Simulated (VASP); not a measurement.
Here is a VASP 6.6.1 calculation.

The input INCAR:

```
SYSTEM = SrIn5
ALGO     = Normal         ! electronic algorithm
EDIFF    = 1E-6           ! SCF threshold, eV
ENCUT    = 520            ! plane-wave cutoff, eV
GGA      = PS             ! functional
ISIF     = 2              ! what is computed and relaxed
ISMEAR   = -1             ! smearing method
LASPH    = .TRUE.         ! aspherical terms in the spheres
LCHARG   = .FALSE.        ! write CHGCAR
LREAL    = .FALSE.        ! projectors in reciprocal space
LWAVE    = .FALSE.        ! write WAVECAR
NBANDS   = 46             ! bands
NELM     = 80             ! most SCF steps
PREC     = Accurate       ! precision mode
SIGMA    = 0.05           ! smearing width, eV
```

File KPOINTS:

```
k-points
0
G
  4 4 5
  0 0 0
```

File POSCAR:

```
SrIn5
1.0
    6.3284652433      0.0000002851      0.0000000000
   -3.1642328685      5.4806115252      0.0000000000
    0.0000000000      0.0000000000      4.9747754624
Sr In
1 5
Direct
    0.0000000000      0.0000000000      0.0000000000
    0.0000000000      0.5000000000      0.5000000000
    0.5000000000      0.5000000000      0.5000000000
    0.5000000000      0.0000000000      0.5000000000
    0.6666666667      0.3333333333      0.0000000000
    0.3333333333      0.6666666667      0.0000000000
```

Potentials or basis: VASP PAW PBE potentials, release 64 (Sr_sv, In_d).

Launch:

```bash
$ cat potpaw_PBE.64/Sr_sv/POTCAR potpaw_PBE.64/In_d/POTCAR > POTCAR
$ mpirun -np 1 vasp_std > vasp.out
```

(1) What does it give for the band gap on the k mesh?

(2) Predict the pressure.

## Answers

(1) zero (an odd number of electrons rules out a gap without spin polarisation).

(2) 0.0 GPa.

Caveat: the PAW data sets were made with another functional, which shifts forces and pressure a little; spin-orbit coupling is left out, which moves the levels of the heavy elements.

The PBEsol single point behind this (6 atoms in its input) took 2.1 min of wall time on one MPI rank of AMD EPYC 7R43 (Zen 3). The host was shared with other jobs.
